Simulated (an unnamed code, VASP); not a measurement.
**Cross-check of ZrC between VASP and the unnamed code**

One calculation is typed for both programs; each brings its own data sets and cutoff. How far apart do they land? The cell is invented: Sites of the ZrTiC2 structure (space group 123) filled with other elements, volume scaled by an estimate. It may not be a known or stable phase.

Program: the unnamed code. Level of theory: plane waves, with VASP 6.6.1 beside it; relaxation of cell and atoms at PBE. Results are calculated unless marked as measured.

## 1. Set-up

The structure is tetragonal, space group I4/mmm (No. 139). The conventional cell has a = 3.343 Å, b = 3.343 Å, c = 4.704 Å, α = 90.00°, β = 90.00°, γ = 90.00°. Nearest to Zr lie 6 C at 2.35 to 2.36 Å. Nearest to C lie 6 Zr at 2.35 to 2.36 Å. Sites of the ZrTiC2 structure (space group 123) filled with other elements, volume scaled by an estimate. Farther neighbours are not listed.

## 2. The unnamed code: relaxation of cell and atoms, PBE

The unnamed code runs on its default PAW (the set named soft_2) files.

The relaxed volume is the usual yardstick between codes: its relative difference is about their pressure difference at one cell divided by the bulk modulus.

File input.yaml:

```yaml
crystal:
  lattice:
    - [-1.67153, 1.67153, 2.351857]
    - [1.67153, -1.67153, 2.351857]
    - [1.67153, 1.67153, -2.351857]
  atoms:
    - { symbol: Zr, position: [0.5, 0.5, 0.0] }
    - { symbol: C, position: [0.0, 0.0, 0.0] }
hamiltonian:
  xc: pbe
  pseudopotentials: { kind: paw }
kpoints:
  mp_grid: { grid: [8, 8, 8] }
scf:
  occupations: { method: fermi_dirac, width: 0.05 }
relax:
  f_tol: 0.01
  max_steps: 60
  cell: { stress_tol: 0.05 }
output:
  forces: true
  stress: true
```

Command:

```bash
dft run input.yaml --threads 4 --pin off --max-ram 9216MiB --backend cpu --events-out ev --progress --plain --runs-dir out
```

Numbers of over 12 decimals in the logs are rounded to 6 here.

Output:

```text
Engine: dft, aarch64-unknown-linux-gnu
Pseudopotentials: kind: paw
Pseudopotential: Zr, paw, valence charge 12, recommended cutoff 420 eV (normal), Zr.paw
Pseudopotential: C, paw, valence charge 4, recommended cutoff 420 eV (normal), C.paw
Functional definition: PBE
  parameter kappa = 0.804
  parameter beta = 0.066725
  exchange = pbe_x(kappa = kappa, mu = beta*pi^2/3)
  correlation = pbe_c(beta = beta)
Crystal: 2 atoms, lattice volume = 26.284 Å³
Basis set: ecut = 420 eV, 531 PW (Γ), exchange–correlation on 48×48×48 points (8 copies of the dense FFT grid, shifted against one another)
Bands: 12, of which v1, the nominal top of the filled ones, is band 8 counted from 1 (7 counted from 0)
Symmetry: 16 space group operations
Space group: I4/mmm (ITA 139), of the structure as read, at distance tolerance 3.0e-5 Å
k-points: 59 of 512
Non-local potential: Zr, projectors of the file, l = 0: 3, l = 1: 2, l = 2: 2, l = 3: 2
Non-local potential: C, projectors of the file, l = 0: 2, l = 1: 2, l = 2: 1
PAW form: soft (Blöchl's): semilocal exchange-correlation on the pseudo side does not see the compensation charge
PAW one-centre angular grid: Zr, 590 points (default); XC on 64 Gauss nodes
PAW one-centre angular grid: C, 110 points (default); XC on 64 Gauss nodes
Initial density: superposition of atomic densities (neutral atoms: chi_scale 0, normalization atom), corrected by the library's trained network
Initial wavefunctions: pseudopotential atomic-orbital guess
Functional: x = pbe(κ = 0.804, μ = 0.219515), c = pbe(β = 0.066725)
SCF iter   1: F=—  HF=-4436.493621 eV  |F-HF|=—  |Δ(HF+E_count)|=         —  Δρ=1.65e-3  dr2=7.63e-4  ethr=1.77e-3  ⟨swp⟩=5.0  Hψ=3549  notcnv=0
preconditioner: auto → none  [metal: Δε(μ)=0.037 eV  Ē_g=17.951 eV  σ=0.050 eV  W_gap=0.18  n_scr=8 (ndim 8)  ℏωp=27.1 eV  f_vac=0.000  D(μ)=0.37/eV (n_scr^D=0)  sad-step TF]
SCF iter   2: F=—  HF=-4436.493259 eV  |F-HF|=—  |Δ(HF+E_count)|=   3.62e-4  Δρ=9.63e-4  dr2=2.85e-4  ethr=4.77e-6  ⟨swp⟩=2.4  Hψ=1524  notcnv=0
SCF iter   3: F=—  HF=-4436.493229 eV  |F-HF|=—  |Δ(HF+E_count)|=   2.93e-5  Δρ=2.81e-4  dr2=1.80e-5  ethr=1.78e-6  ⟨swp⟩=2.0  Hψ=897  notcnv=0
SCF iter   4: F=—  HF=-4436.493225 eV  |F-HF|=—  |Δ(HF+E_count)|=   4.79e-6  Δρ=9.28e-5  dr2=1.94e-6  ethr=1.13e-7  ⟨swp⟩=2.3  Hψ=1156  notcnv=0
iter 5 did not close the SCF: its close was put off for the readings that it lacked (scf_convergence_deferred on its scf_iter line)
SCF iter   5: F=-4436.493224 eV  HF=-4436.493224 eV  |F-HF|=1.68e-9  |Δ(HF+E_count)|=   6.27e-7  Δρ=1.18e-5  dr2=1.91e-8  ethr=1.22e-8  ⟨swp⟩=2.0  Hψ=1172  notcnv=0
SCF iter   6: F=-4436.493224 eV  HF=-4436.493224 eV  |F-HF|=2.79e-9  |Δ(HF+E_count)|=   6.79e-9  Δρ=4.91e-6  dr2=3.84e-9  ethr=1.19e-10  ⟨swp⟩=2.0  Hψ=2178  notcnv=0
SCF 1 converged in 6 iterations: F = -4436.493224 eV  dr2 = 3.84e-9
  greatest PAW one-centre occupation: 0.995 electrons in one spin orbital (limit 2), on the Zr atom at site 0 (counted from 0), in its partial waves of l = 0
relax step   1: F+E_penalty+E_count = -4436.49322395 eV  Δ(F+E_penalty+E_count) = +0.000e0 eV  max|allowed force component| = 6.705e-30 eV/Å  Δτ_max = 0.0000 Å  P = -1.542 GPa  Ω = 26.284 Å³  (6 SCF iters, dr2 threshold 1.00e-7 eV, accepted)
[...]
relax step   2: F+E_penalty+E_count = -4436.49423743 eV  Δ(F+E_penalty+E_count) = -1.013e-3 eV  max|allowed force component| = 4.733e-30 eV/Å  Δτ_max = 0.0000 Å  P = +1.489 GPa  Ω = 25.930 Å³  energy of the carried Pulay correction = +4.411e-4 eV  (6 SCF iters, dr2 threshold 2.00e-7 eV, accepted)
[...]
relax step   3: F+E_penalty+E_count = -4436.49480561 eV  Δ(F+E_penalty+E_count) = -5.682e-4 eV  max|allowed force component| = 1.219e-28 eV/Å  Δτ_max = 0.0000 Å  P = +0.052 GPa  Ω = 26.094 Å³  energy of the carried Pulay correction = +2.360e-4 eV  (6 SCF iters, dr2 threshold 2.00e-7 eV, accepted)
[...]
relax step   4: F+E_penalty+E_count = -4436.49481385 eV  Δ(F+E_penalty+E_count) = -8.240e-6 eV  max|allowed force component| = 1.578e-30 eV/Å  Δτ_max = 0.0000 Å  P = -0.001 GPa  Ω = 26.101 Å³  energy of the carried Pulay correction = +2.286e-4 eV  (6 SCF iters, dr2 threshold 1.61e-7 eV, accepted)
[...]
relax step   5: F+E_penalty+E_count = -4436.49462155 eV  Δ(F+E_penalty+E_count) = +1.923e-4 eV  max|allowed force component| = 9.861e-32 eV/Å  Δτ_max = 0.0000 Å  P = -0.014 GPa  Ω = 26.101 Å³  stress off target by 1.86e-2 GPa  SCF on the basis re-selected at this cell (its energy is not comparable with the rows above)  (8 SCF iters)
basis re-selected at this cell: Δ(F+E_penalty+E_count) = +1.923e-4 eV, ΔP = -0.013 GPa vs the last step (what re-selecting the basis moved, of the pressure what is left beyond the Pulay correction that the steps carried, after the strain that the cell walked since its last selection, with what the two solves' SCF thresholds leave and, on support functions, any second-order correction that the steps lacked; it is no m [...]
SCF converged after 8 iterations
Free energy (F): -4436.494622 eV
Harris-Foulkes:  -4436.494622 eV  (|F-HF|=1.82e-12)
Internal energy: -4436.491747 eV  (E = F + TS)
E sigma→0 (E₀):  -4436.493184 eV
Entropy (-TS):   -0.002875 eV (-1.437 meV/atom)
Fermi energy:    14.731383 eV
--- Per-component energies (eV) ---
  E_band       = -50.233635
  E_kinetic    = 422.225090
  E_local      = -597.494008  (includes V_loc(G=0)·N_el)
  E_nonlocal   = 104.376381
  E_hartree    = 179.353617
  E_xc         = -211.335622
  E_vxc        = -252.646289  (∫ρ·V_xc dr)
  E_paw        = -3051.988624  (= ΣΔE_a)
  E_vpaw       = -85.402078  (= ΣTr[D̂ρ^β])
  E_aug_tail   = 0.000034  (compensation charges beyond the density's cutoff)
  E_ewald      = -1281.628615
  E_smearing   = -0.002875  (= −TS)
  E_closure    = -0.000000  (closes the sum)
  Σ components = -4436.494622   (vs F -4436.494622, Δ=0.00e0)
--- Forces (eV/Å), atoms counted from 1 ---
  atom   1  Zr     0.00000000     0.00000000     0.00000000
  atom   2  C      0.00000000     0.00000000    -0.00000000
  max |Σ_I F_I| component: 1.97e-31 eV/Å
--- Stress (GPa, compression-positive) ---
       -0.018578      -0.000000       0.000000
       -0.000000      -0.018578       0.000000
        0.000000       0.000000      -0.005587
  P = ⅓ Tr σ = -0.0142 GPa (-0.142 kbar)
--- Relaxed structure (4 steps of the walk, 4 accepted, 1 SCFs on fresh bases) ---
  F+E_penalty+E_count = -4436.49462155 eV   max|allowed force component| = 9.861e-32 eV/Å   (the final SCF, on the basis selected at the relaxed cell)
  cell:  # Å, volume = 26.1006 Å³
    - [-1.664807, 1.664807, 2.354302]
    - [1.664807, -1.664807, 2.354302]
    - [1.664807, 1.664807, -2.354302]
  atoms:
    - { symbol: Zr, position: [0.5, 0.5, 0] }
    - { symbol: C, position: [0, 0, 0] }
```

Elapsed: 2 s, on 4 threads of Arm Neoverse V1, shared host; peak memory 0.32 GiB; 6.4 s of CPU time.

## 3. VASP: relaxation of cell and atoms, PBE

The same cell, functional, mesh and smearing now go to VASP, with its own data sets and cutoff.

Lines of VASP's logs that name or quote its potential files are left out.

File INCAR:

```
SYSTEM = ZrC
PREC = Accurate
ENCUT = 520
EDIFF = 1E-06
NELM = 100
ISMEAR = -1
SIGMA = 0.05
LREAL = .FALSE.
ALGO = Normal
GGA = PE
LORBIT = 11
LWAVE = .FALSE.
LCHARG = .FALSE.
KPAR = 4
IBRION = 2
NSW = 60
ISIF = 3
EDIFFG = -0.01
```

File POSCAR:

```
ZrC
1.0
   -1.6715300000      1.6715300000      2.3518570000
    1.6715300000     -1.6715300000      2.3518570000
    1.6715300000      1.6715300000     -2.3518570000
Zr C
1 1
Direct
    0.5000000000      0.5000000000      0.0000000000
    0.0000000000      0.0000000000      0.0000000000
```

File KPOINTS:

```
Automatic mesh
0
Gamma
8 8 8
0 0 0
```

The projector-augmented-wave data sets are Zr_sv and C (PBE family, release 64).

Command:

```bash
mpirun -np 4 vasp_std
```

Output:

```text
[banner, memory and clock lines left out]
running    4 mpi-ranks, on    1 nodes
 distrk:  each k-point on    1 cores,    4 groups
 distr:  one band on    1 cores,    1 groups

 POSCAR found type information on POSCAR ZrC
 POSCAR found :  2 types and       2 ions
 LDA part: xc-table for (Slater+PW92), standard interpolation
 POSCAR, INCAR and KPOINTS ok, starting setup
 FFT: planning ... GRIDC
 FFT: planning ... GRID_SOFT
 FFT: planning ... GRID
 WAVECAR not read
 entering main loop
       N       E                     dE             d eps       ncg     rms          rms(c)
DAV:   1     0.101931432163E+03    0.10193E+03   -0.89666E+03  1416   0.134E+03
DAV:   2    -0.155763271732E+02   -0.11751E+03   -0.11091E+03  1648   0.332E+02
DAV:   3    -0.226667778565E+02   -0.70905E+01   -0.70101E+01  2552   0.715E+01
DAV:   4    -0.229415727522E+02   -0.27479E+00   -0.27467E+00  1708   0.931E+00
DAV:   5    -0.229465826077E+02   -0.50099E-02   -0.50094E-02  2152   0.122E+00    0.199E+01
DAV:   6    -0.196093282082E+02    0.33373E+01   -0.16799E+01  1588   0.284E+01    0.777E+00
DAV:   7    -0.194717782568E+02    0.13755E+00   -0.80145E-01  1628   0.715E+00    0.567E+00
DAV:   8    -0.194641187195E+02    0.76595E-02   -0.15207E-01  1496   0.361E+00    0.144E+00
DAV:   9    -0.194593186486E+02    0.48001E-02   -0.35039E-02  1716   0.124E+00    0.478E-01
DAV:  10    -0.194597179045E+02   -0.39926E-03   -0.20837E-03  1736   0.579E-01    0.377E-01
DAV:  11    -0.194594483364E+02    0.26957E-03   -0.79260E-04  1576   0.212E-01    0.421E-02
DAV:  12    -0.194594452142E+02    0.31222E-05   -0.22606E-05  1856   0.468E-02    0.563E-03
DAV:  13    -0.194594450851E+02    0.12909E-06   -0.94347E-07   996   0.108E-02
   1 F= -.19459445E+02 E0= -.19458016E+02  d E =-.194594E+02
[...]
2 F= -.19458915E+02 E0= -.19457484E+02  d E =0.529887E-03
[...]
3 F= -.19460468E+02 E0= -.19459032E+02  d E =-.102305E-02
[...]
4 F= -.19460551E+02 E0= -.19459112E+02  d E =-.823942E-04
 trial-energy change:   -0.000082  1 .order   -0.000092   -0.000264    0.000080
 step:   0.6537(harm=  0.6830)  dis= 0.00000  next Energy=   -19.460561 (dE=-0.932E-04)
 bond charge predicted
       N       E                     dE             d eps       ncg     rms          rms(c)
DAV:   1    -0.194606302061E+02   -0.78983E-04   -0.28402E-03  1424   0.560E-01    0.580E-02
DAV:   2    -0.194605792396E+02    0.50967E-04   -0.81494E-05  1816   0.984E-02    0.239E-02
DAV:   3    -0.194605625135E+02    0.16726E-04   -0.36357E-05  1888   0.620E-02    0.799E-03
DAV:   4    -0.194605631088E+02   -0.59530E-06   -0.13919E-06  1312   0.109E-02
   5 F= -.19460563E+02 E0= -.19459124E+02  d E =-.949749E-04
 curvature:  -0.36 expect dE=-0.191E-06 dE for cont linesearch -0.171E-06
 trial: gam= 0.00000 g(F)=  0.408E-59 g(S)=  0.536E-06 ort =-0.123E-04 (trialstep = 0.843E+00)
 search vector abs. value=  0.536E-06
 reached required accuracy - stopping structural energy minimisation
```

Parts of OUTCAR (step 3):

```text
ion  position               nearest neighbor table
   1  0.500  0.500  0.000-   2 2.35   2 2.35   2 2.36   2 2.36   2 2.36   2 2.36
   2  0.000  0.000  0.000-   1 2.35   1 2.35   1 2.36   1 2.36   1 2.36   1 2.36

  LATTYP: Found a body centered tetragonal cell.
 ALAT       =     3.3430600000
 C/A-ratio  =     1.4070085491

 Subroutine GETGRP returns: Found 16 space group operations
 (whereof 16 operations were pure point group operations)

The static configuration has the point symmetry D_4h.

 Found     59 irreducible k-points:

   k-points           NKPTS =     59   k-points in BZ     NKDIM =     59   number of bands    NBANDS=     12

   dimension x,y,z NGX =    28 NGY =   28 NGZ =   28
   dimension x,y,z NGXF=    56 NGYF=   56 NGZF=   56

   ENCUT  =  520.0 eV  38.22 Ry    6.18 a.u.   6.20  6.20  6.20*2*pi/ulx,y,z

   NELECT =      16.0000    total number of electrons

 k-points in reciprocal lattice and weights: Automatic mesh
   0.00000000  0.00000000  0.00000000       0.002
   0.12500000  0.00000000  0.00000000       0.016
   0.25000000  0.00000000  0.00000000       0.016
   0.37500000  0.00000000  0.00000000       0.016
   0.50000000  0.00000000  0.00000000       0.008
   0.12500000  0.12500000  0.00000000       0.016
   0.25000000  0.12500000  0.00000000       0.031
   0.37500000  0.12500000  0.00000000       0.031
   0.50000000  0.12500000  0.00000000       0.031
[...]
-0.37500000 -0.37500000  0.37500000       0.004
   0.50000000  0.50000000  0.50000000       0.002

 average (electrostatic) potential at core
       1 -73.3755       2 -44.1286

 E-fermi :   9.4954

 k-point     1 :       0.0000    0.0000    0.0000
  band No.  band energies     occupation
      1     -38.5900      2.00000
      2     -16.3048      2.00000
      3     -16.3046      2.00000
      4     -16.3046      2.00000
      5      -1.7425      2.00000
      6      10.4752      0.00000
      7      10.4754      0.00000
      8      10.4754      0.00000
      9      10.6310      0.00000
     10      10.6311      0.00000
    ...

 k-point     2 :       0.1250    0.0000    0.0000
  band No.  band energies     occupation
    ...
      4     -16.3160      2.00000
      5      -1.3986      2.00000
      6       8.7880      2.00000
      7       9.1597      1.99757
      8       9.1599      1.99756
      9      11.1294      0.00000
     10      11.1294      0.00000
     11      11.5881      0.00000
     12      13.8750      0.00000

 k-point     3 :       0.2500    0.0000    0.0000
  band No.  band energies     occupation
    ...
      4     -16.3436      2.00000
      5      -0.4961      2.00000
      6       6.8132      2.00000
      7       7.7950      2.00000
      8       7.7952      2.00000
      9      12.0892      0.00000
     10      12.0893      0.00000
     11      12.3114      0.00000
     12      16.2740      0.00000

  Total        0.0020085      0.0020085     -0.0037597      0.0000000     -0.0000000      0.0000000
  in kB        0.1231634      0.1231634     -0.2305480      0.0000000     -0.0000000      0.0000000
  external PRESSURE =       0.0052596 kB  Pullay stress =       0.0000000 kB

  energy-cutoff  :      520.00
  volume of cell :       26.13
      direct lattice vectors                 reciprocal lattice vectors
    -1.665344817  1.665344817  2.355222921     0.000000000  0.300238122  0.212294130
     1.665344817 -1.665344817  2.355222921     0.300238122  0.000000000  0.212294130
     1.665344817  1.665344817 -2.355222921     0.300238122  0.300238122  0.000000000

 POSITION                                       TOTAL-FORCE (eV/Angst)
 -----------------------------------------------------------------------------------
      0.00000      0.00000      2.35522         0.000000     -0.000000      0.000000
     -0.00000      0.00000      0.00000        -0.000000      0.000000     -0.000000
 -----------------------------------------------------------------------------------
    total drift:                                0.000000     -0.000000      0.000000

  FREE ENERGIE OF THE ION-ELECTRON SYSTEM (eV)
  ---------------------------------------------------
  free  energy   TOTEN  =       -19.4605631088 eV

  energy  without entropy=      -19.4576858290  energy(sigma->0) =      -19.45912447

 reached required accuracy - stopping structural energy minimisation

 total charge
# of ion       s       p       d       tot
------------------------------------------
    1        2.173   6.041   1.618   9.833
    2        0.885   1.472   0.000   2.357
--------------------------------------------------
tot          3.058   7.513   1.618  12.189

[... 3 further parts left out ...]
```

CONTCAR:

```
ZrC
   1.00000000000000
    -1.6653448172370116    1.6653448172370116    2.3552229206348843
     1.6653448172370116   -1.6653448172370116    2.3552229206348843
     1.6653448172370116    1.6653448172370116   -2.3552229206348843
  Zr              C
     1     1
Direct
     0.5000000000000000    0.5000000000000000    0.0000000000000000
     0.0000000000000000    0.0000000000000000    0.0000000000000000
```

## 4. Side by side

Known differences besides the PAW data sets themselves: both relaxations stop at a tolerance, which leaves soft axes loose, and VASP keeps its plane-wave basis; the cutoff is 420 eV in the unnamed code and 520 eV in VASP; VASP leaves aspherical gradient terms in its spheres out (LASPH is not set), the unnamed code keeps them; the unnamed code adds a Pulay correction to the stress that steers its cell, VASP none. Total energies have different zeros and are not compared.

Compared:

| quantity | unnamed code | VASP | difference |
| --- | --- | --- | --- |
| volume (Å³) | 26.10 | 26.13 | -0.10 % |
| edge a after relaxation, in the typed setting (Å) | 3.329 | 3.331 | -0.04 % |

The walks stopped with -0.01 GPa left in the unnamed code and 0.00 GPa in VASP; each walk ends within a tolerance, so the volume difference is uncertain by about these residues over the bulk modulus, most in soft cells.

## 5. Results

```json
{
  "difference in volume (relaxation of cell and atoms, PBE)": "-0.10 %"
}
```

In words: The difference in volume is -0.10 % (relaxation of cell and atoms, PBE), within the 1.2 % picked in this series as the mark of a large difference, as far as the stopping tolerances let one tell. How closely two codes agree says nothing of how well the functional describes the real material.

[Lines on the potential files, build, host, timing and source positions are cut from VASP's logs without a mark.]

[Logs are printed without paths, hosts, clocks, repeated set-up lines and the standing remarks that a program may print on its own settings, such as how far it seeks lower states.]

[Hosts, paths, dates, database ids (printed as entryN), source tags and the programs' standing remarks are cut or masked in the printed files.]
